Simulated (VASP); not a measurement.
# GdIn3 (Pm-3m) in VASP: notebook

The runs below take GdIn3 through single point, with LDA.

All numbers are computed with VASP 6.6.1; they aren't measurements. Logs are shortened: lines on timing, memory, paths and dates and some standing lists are left out, and cuts for length are marked.

### 1 The cell of the first run

The structure is cubic, space group Pm-3m (No. 221). The conventional cell has a = 4.639 Å, b = 4.639 Å, c = 4.639 Å, α = 90.00°, β = 90.00°, γ = 90.00°. Gd (site symmetry m-3m) has 12 In at 3.28 Å within 4.3 Å. Within 4.3 Å of In (site symmetry 4/mmm) lie 4 Gd at 3.28 Å and 8 In at 3.28 Å.

### 2 Single point, LDA, collinear spin, ferromagnetic start

The input, INCAR:

```
SYSTEM = GdIn3
PREC = Accurate ; ENCUT = 520
EDIFF = 1E-7 ; ISMEAR = -1
SIGMA = 0.15 ; LREAL = .False.
LASPH = .True. ; NELM = 150
ALGO = Normal ; ISIF = 2
LWAVE = .False. ; LCHARG = .False.
ISPIN = 2 ; MAGMOM = 4.9 0 0 0
LORBIT = 11 ; LMAXMIX = 6
GGA = CA ; NBANDS = 40
```

The input, KPOINTS:

```
Automatic mesh
0
Gamma
  5 5 5
  0 0 0
```

The input, POSCAR:

```
GdIn3
1.0
    4.6393400000      0.0000000000      0.0000000000
    0.0000000000      4.6393400000      0.0000000000
    0.0000000000      0.0000000000      4.6393400000
Gd In
1 3
Direct
    0.0000000000      0.0000000000      0.0000000000
    0.5000000000      0.0000000000      0.5000000000
    0.0000000000      0.5000000000      0.5000000000
    0.5000000000      0.5000000000      0.0000000000
```

Potentials or basis: VASP PAW PBE potentials, release 64 (Gd, In_d).

Launch:

```console
cat potpaw_PBE.64/Gd/POTCAR potpaw_PBE.64/In_d/POTCAR > POTCAR
mpirun -np 1 vasp_std > vasp.out
```

OUTCAR:

```text
SYSTEM = GdIn3
   PREC = Accurate
   ENCUT = 520
   EDIFF = 1E-7
   ISMEAR = -1
   LREAL = .False.
   LASPH = .True.
   NELM = 150
   ISIF = 2
   ISPIN = 2
   LORBIT = 11
   GGA = CA

 ion  position               nearest neighbor table
   1  0.000  0.000  0.000-   2 3.28   3 3.28   4 3.28   2 3.28   3 3.28   3 3.28   4 3.28   3 3.28
                             2 3.28   4 3.28   2 3.28   4 3.28
   2  0.500  0.000  0.500-   1 3.28   3 3.28   4 3.28   1 3.28   4 3.28   3 3.28   4 3.28   4 3.28
                             1 3.28   3 3.28   1 3.28   3 3.28
   3  0.000  0.500  0.500-   1 3.28   2 3.28   4 3.28   1 3.28   4 3.28   1 3.28   2 3.28   1 3.28
                             2 3.28   4 3.28   4 3.28   2 3.28
   4  0.500  0.500  0.000-   1 3.28   2 3.28   3 3.28   2 3.28   3 3.28   1 3.28   2 3.28   2 3.28
                             1 3.28   3 3.28   3 3.28   1 3.28

  LATTYP: Found a simple cubic cell.
 ALAT       =     4.6393400000

  Lattice vectors:

 A1 = (   4.6393400000,   0.0000000000,   0.0000000000)
 A2 = (   0.0000000000,   4.6393400000,   0.0000000000)
 A3 = (   0.0000000000,   0.0000000000,   4.6393400000)

Analysis of symmetry for initial positions (statically):
=====================================================================
 Subroutine PRICEL returns:
 Original cell was already a primitive cell.

 Routine SETGRP: Setting up the symmetry group for a
 simple cubic supercell.

 Subroutine GETGRP returns: Found 48 space group operations
 (whereof 48 operations were pure point group operations)
 out of a pool of 48 trial point group operations.

The static configuration has the point symmetry O_h .

Analysis of symmetry for dynamics (positions and initial velocities):
=====================================================================
 Subroutine PRICEL returns:
 Original cell was already a primitive cell.

 Routine SETGRP: Setting up the symmetry group for a
 simple cubic supercell.

 Subroutine GETGRP returns: Found 48 space group operations
 (whereof 48 operations were pure point group operations)
 out of a pool of 48 trial point group operations.

The dynamic configuration has the point symmetry O_h .

Analysis of structural, dynamic, and magnetic symmetry:
=====================================================================
 Subroutine PRICEL returns:
 Original cell was already a primitive cell.

 Routine SETGRP: Setting up the symmetry group for a
 simple cubic supercell.

 Subroutine GETGRP returns: Found 48 space group operations
 (whereof 48 operations were pure point group operations)
 out of a pool of 48 trial point group operations.

The overall configuration has the point symmetry O_h .

 Subroutine INISYM returns: Found 48 space group operations
 (whereof 48 operations are pure point group operations),
 and found     1 'primitive' translations

----------------------------------------------------------------------------------------

                                     Primitive cell

  volume of cell :      99.8547

  direct lattice vectors                    reciprocal lattice vectors
     4.639340000  0.000000000  0.000000000     0.215547901  0.000000000  0.000000000
     0.000000000  4.639340000  0.000000000     0.000000000  0.215547901  0.000000000
     0.000000000  0.000000000  4.639340000     0.000000000  0.000000000  0.215547901

  length of vectors
     4.639340000  4.639340000  4.639340000     0.215547901  0.215547901  0.215547901

  position of ions in fractional coordinates (direct lattice)
     0.000000000  0.000000000  0.000000000
     0.500000000  0.000000000  0.500000000
     0.000000000  0.500000000  0.500000000
     0.500000000  0.500000000  0.000000000

  ion indices of the primitive-cell ions
   primitive index   ion index
                 1           1
                 2           2
                 3           3
                 4           4

----------------------------------------------------------------------------------------

 KPOINTS: Automatic mesh

Automatic generation of k-mesh.
 Grid dimensions read from file:
 generate k-points for:    5    5    5

 Generating k-lattice:

  Cartesian coordinates                     Fractional coordinates (reciprocal lattice)
     0.043109580  0.000000000  0.000000000     0.200000000  0.000000000  0.000000000
     0.000000000  0.043109580  0.000000000     0.000000000  0.200000000  0.000000000
     0.000000000  0.000000000  0.043109580     0.000000000  0.000000000  0.200000000

  Length of vectors
     0.043109580  0.043109580  0.043109580

  Shift w.r.t. Gamma in fractional coordinates (k-lattice)
     0.000000000  0.000000000  0.000000000

 Subroutine IBZKPT returns following result:
 ===========================================

 Found     10 irreducible k-points:

 Following reciprocal coordinates:
            Coordinates               Weight
  0.000000  0.000000  0.000000      1.000000
  0.200000  0.000000  0.000000      6.000000
  0.400000  0.000000  0.000000      6.000000
  0.200000  0.200000  0.000000     12.000000
  0.400000  0.200000  0.000000     24.000000
  0.400000  0.400000  0.000000     12.000000
  0.200000  0.200000  0.200000      8.000000
  0.400000  0.200000  0.200000     24.000000
  0.400000  0.400000  0.200000     24.000000
  0.400000  0.400000  0.400000      8.000000
   k-points           NKPTS =     10   k-points in BZ     NKDIM =     10   number of bands    NBANDS=     40
   number of dos      NEDOS =    301   number of ions     NIONS =      4
   total plane-waves  NPLWV =  46656
   dimension x,y,z NGX =    36 NGY =   36 NGZ =   36
   dimension x,y,z NGXF=    72 NGYF=   72 NGZF=   72
   ions per type =               1   3
   NGX,Y,Z   is equivalent  to a cutoff of  12.90, 12.90, 12.90 a.u.
   NGXF,Y,Z  is equivalent  to a cutoff of  25.80, 25.80, 25.80 a.u.
 SYSTEM =  GdIn3
   PREC   = accura    normal or accurate (medium, high low for compatibility)
   ISTART =      0    job   : 0-new  1-cont  2-samecut
   ICHARG =      2    charge: 1-file 2-atom 10-const
   ISPIN  =      2    spin polarized calculation?
   LNONCOLLINEAR =      F non collinear calculations
   LSORBIT =      F    spin-orbit coupling
   LASPH  =      T    aspherical Exc in radial PAW
   ENCUT  =  520.0 eV  38.22 Ry    6.18 a.u.   8.63  8.63  8.63*2*pi/ulx,y,z
   NELM   =    150;   NELMIN=  2; NELMDL= -5     # of ELM steps
   EDIFF  = 0.1E-06   stopping-criterion for ELM
   LREAL  =      F    real-space projection
   EDIFFG = 0.1E-05   stopping-criterion for IOM
   NSW    =      0    number of steps for IOM
   IBRION =     -1    ionic relax: 0-MD 1-quasi-New 2-CG
   NFREE  =      0    steps in history (QN), initial steepest desc. (CG)
   ISIF   =      2    stress and relaxation
   ISYM   =      2    0-nonsym 1-usesym 2-fastsym
   POTIM  = 0.5000    time-step for ionic-motion
   TEBEG  =    0.0;   TEEND  =   0.0 temperature during run
   PSTRESS=    0.0 pullay stress
   NELECT =      57.0000    total number of electrons
   NUPDOWN=      -1.0000    fix difference up-down
   EMIN   =  10.00;   EMAX   =-10.00  energy-range for DOS
   EFERMI =   0.00;   METHOD = LEGACY
   ISMEAR =    -1;   SIGMA  =   0.15  broadening in eV -4-tet -1-fermi 0-gaus
   EFERMI_NEDOS =   21; number of points for ismear=-14 and -15
   IALGO  =     38    algorithm
   IMIX   =      4    mixing-type and parameters
     AMIX     =   0.40;   BMIX     =  1.00
     AMIX_MAG =   1.60;   BMIX_MAG =  1.00
  volume/ion in A,a.u.               =      24.96       168.46
  Fermi-wavevector in a.u.,A,eV,Ry     =   1.358033  2.566310 25.092585  1.844253
  Thomas-Fermi vector in A             =   2.484901
   LORBIT       =     11    0 simple, 1 ext, 2 COOP (PROOUT), +10 PAW based schemes
   GGA     = CA    functional components
   LHFCALC =     F    Hartree Fock is set to
   AEXX    =    0.0000 exact exchange contribution
   IVDW    =     0    specifies the selected vdW correction
   LEPSILON=     F    determine dielectric tensor
   LRPA    =     F    only Hartree local field effects (RPA)
 spin polarized calculation
  energy-cutoff  :      520.00
  volume of cell :       99.85
 maximum number of plane-waves:      2721
 NGX is ok and might be reduce to    36
   NGX = 17   NGY = 17   NGZ = 17

 number of electron      56.9999963 magnetization       6.8972485

 Free energy of the ion-electron system (eV)
  ---------------------------------------------------
  ext. energy  EPLUGINS =         0.00000000
  ---------------------------------------------------
  free energy    TOTEN  =       -23.59950823 eV

  energy without entropy =      -23.37592868  energy(sigma->0) =      -23.48771846

 E-fermi :   6.6760     XC(G=0): -10.9776

 val. band max:        6.6574234645   @ k =   0.2000   0.2000   0.0000
 cond. band min:       6.7697160579   @ k =   0.4000   0.2000   0.0000
 fundamental gap:      0.1122925934
 Fermi energy:         6.6759638781

 spin component 1

 k-point     1 :       0.0000    0.0000    0.0000
  band No.  band energies     occupation
      1     -37.7804      1.00000
      2     -15.4172      1.00000
      3     -15.4172      1.00000
      4     -15.4172      1.00000
      5      -7.8063      1.00000
      6      -7.8063      1.00000
[... 32 lines left out ...]
     39      10.7879      0.00000
     40      10.7879      0.00000

 k-point     2 :       0.2000    0.0000    0.0000
  band No.  band energies     occupation
      1     -37.7801      1.00000
      2     -15.4343      1.00000
      3     -15.4184      1.00000
      4     -15.4184      1.00000
      5      -7.7951      1.00000
      6      -7.7648      1.00000
[... 333 lines left out ...]
     39      11.3051      0.00000
     40      12.5294      0.00000

 k-point    10 :       0.4000    0.4000    0.4000
  band No.  band energies     occupation
      1     -37.7786      1.00000
      2     -15.4482      1.00000
      3     -15.4450      1.00000
      4     -15.4450      1.00000
      5      -7.6965      1.00000
      6      -7.6719      1.00000
[... 32 lines left out ...]
     39      11.4106      0.00000
     40      14.2252      0.00000
 Fermi energy:         6.6759638781

 spin component 2

 k-point     1 :       0.0000    0.0000    0.0000
  band No.  band energies     occupation
      1     -34.9670      1.00000
      2     -13.3709      1.00000
      3     -13.3709      1.00000
      4     -13.3709      1.00000
      5      -7.8109      1.00000
      6      -7.8109      1.00000
[... 32 lines left out ...]
     39      11.0016      0.00000
     40      11.0016      0.00000

 k-point     2 :       0.2000    0.0000    0.0000
  band No.  band energies     occupation
      1     -34.9666      1.00000
      2     -13.3972      1.00000
      3     -13.3737      1.00000
      4     -13.3737      1.00000
      5      -7.7999      1.00000
      6      -7.7678      1.00000
[... 333 lines left out ...]
     39      11.5973      0.00000
     40      12.8907      0.00000

 k-point    10 :       0.4000    0.4000    0.4000
  band No.  band energies     occupation
      1     -34.9644      1.00000
      2     -13.4168      1.00000
      3     -13.4109      1.00000
      4     -13.4109      1.00000
      5      -7.7010      1.00000
      6      -7.6676      1.00000
[... 32 lines left out ...]
     39      12.1385      0.00000
     40      14.2850      0.00000

------------------------ aborting loop because EDIFF is reached ----------------------------------------

  FORCE on cell =-STRESS in cart. coord.  units (eV):
  Direction    XX          YY          ZZ          XY          YZ          ZX
  --------------------------------------------------------------------------------------
  -------------------------------------------------------------------------------------
  Total       -2.4101058     -2.4101058     -2.4101058      0.0000000     -0.0000000      0.0000000
  in kB      -38.6703481    -38.6703481    -38.6703481      0.0000000     -0.0000000      0.0000000
  external PRESSURE =     -38.6703481 kB  Pullay stress =       0.0000000 kB

 VOLUME and BASIS-vectors are now :
 -----------------------------------------------------------------------------
  energy-cutoff  :      520.00
  volume of cell :       99.85
      direct lattice vectors                 reciprocal lattice vectors
     4.639340000  0.000000000  0.000000000     0.215547901  0.000000000  0.000000000
     0.000000000  4.639340000  0.000000000     0.000000000  0.215547901  0.000000000
     0.000000000  0.000000000  4.639340000     0.000000000  0.000000000  0.215547901

 POSITION                                       TOTAL-FORCE (eV/Angst)
 -----------------------------------------------------------------------------------
      0.00000      0.00000      0.00000         0.000000      0.000000      0.000000
      2.31967      0.00000      2.31967         0.000000      0.000000      0.000000
      0.00000      2.31967      2.31967         0.000000      0.000000      0.000000
      2.31967      2.31967      0.00000         0.000000      0.000000      0.000000
 -----------------------------------------------------------------------------------
    total drift:                                0.000000      0.000000      0.000000

  FREE ENERGIE OF THE ION-ELECTRON SYSTEM (eV)
  ---------------------------------------------------
  free  energy   TOTEN  =       -23.5995082316 eV

  energy  without entropy=      -23.3759286840  energy(sigma->0) =      -23.48771846

 total charge

# of ion       s       p       d       f       tot
--------------------------------------------------
    1        2.018   5.555   0.570   7.080  15.224
    2        0.941   0.660   9.848   0.000  11.448
    3        0.941   0.660   9.848   0.000  11.448
    4        0.941   0.660   9.848   0.000  11.448
--------------------------------------------------
tot          4.840   7.535  30.114   7.080  49.569

 magnetization (x)

# of ion       s       p       d       f       tot
--------------------------------------------------
    1       -0.002  -0.059   0.088   6.691   6.718
    2       -0.011  -0.005   0.000   0.000  -0.016
    3       -0.011  -0.005   0.000   0.000  -0.016
    4       -0.011  -0.005   0.000   0.000  -0.016
--------------------------------------------------
tot         -0.037  -0.073   0.089   6.691   6.671
```

It took 76 s on 1 thread of AMD EPYC 9R45 (Zen 5), shared host; peak memory 0.2 GiB.

What came out:

* Free energy: -23.5995 eV
* Pressure: -3.9 GPa
* Net moment: 6.90 μB per cell
* Site moments: Gd +6.72; In -0.02 μB
* Valence electrons inside the program's atomic spheres: Gd 15.22; In 11.45

Caveat: the cell stands under tension; the PAW data sets were made with another functional, which shifts forces and pressure a little; spin-orbit coupling is left out, which moves the levels of the heavy elements; semilocal functionals describe open f shells poorly, which spoils levels, moments and volumes.

(Part 1 of 3 ends here.)
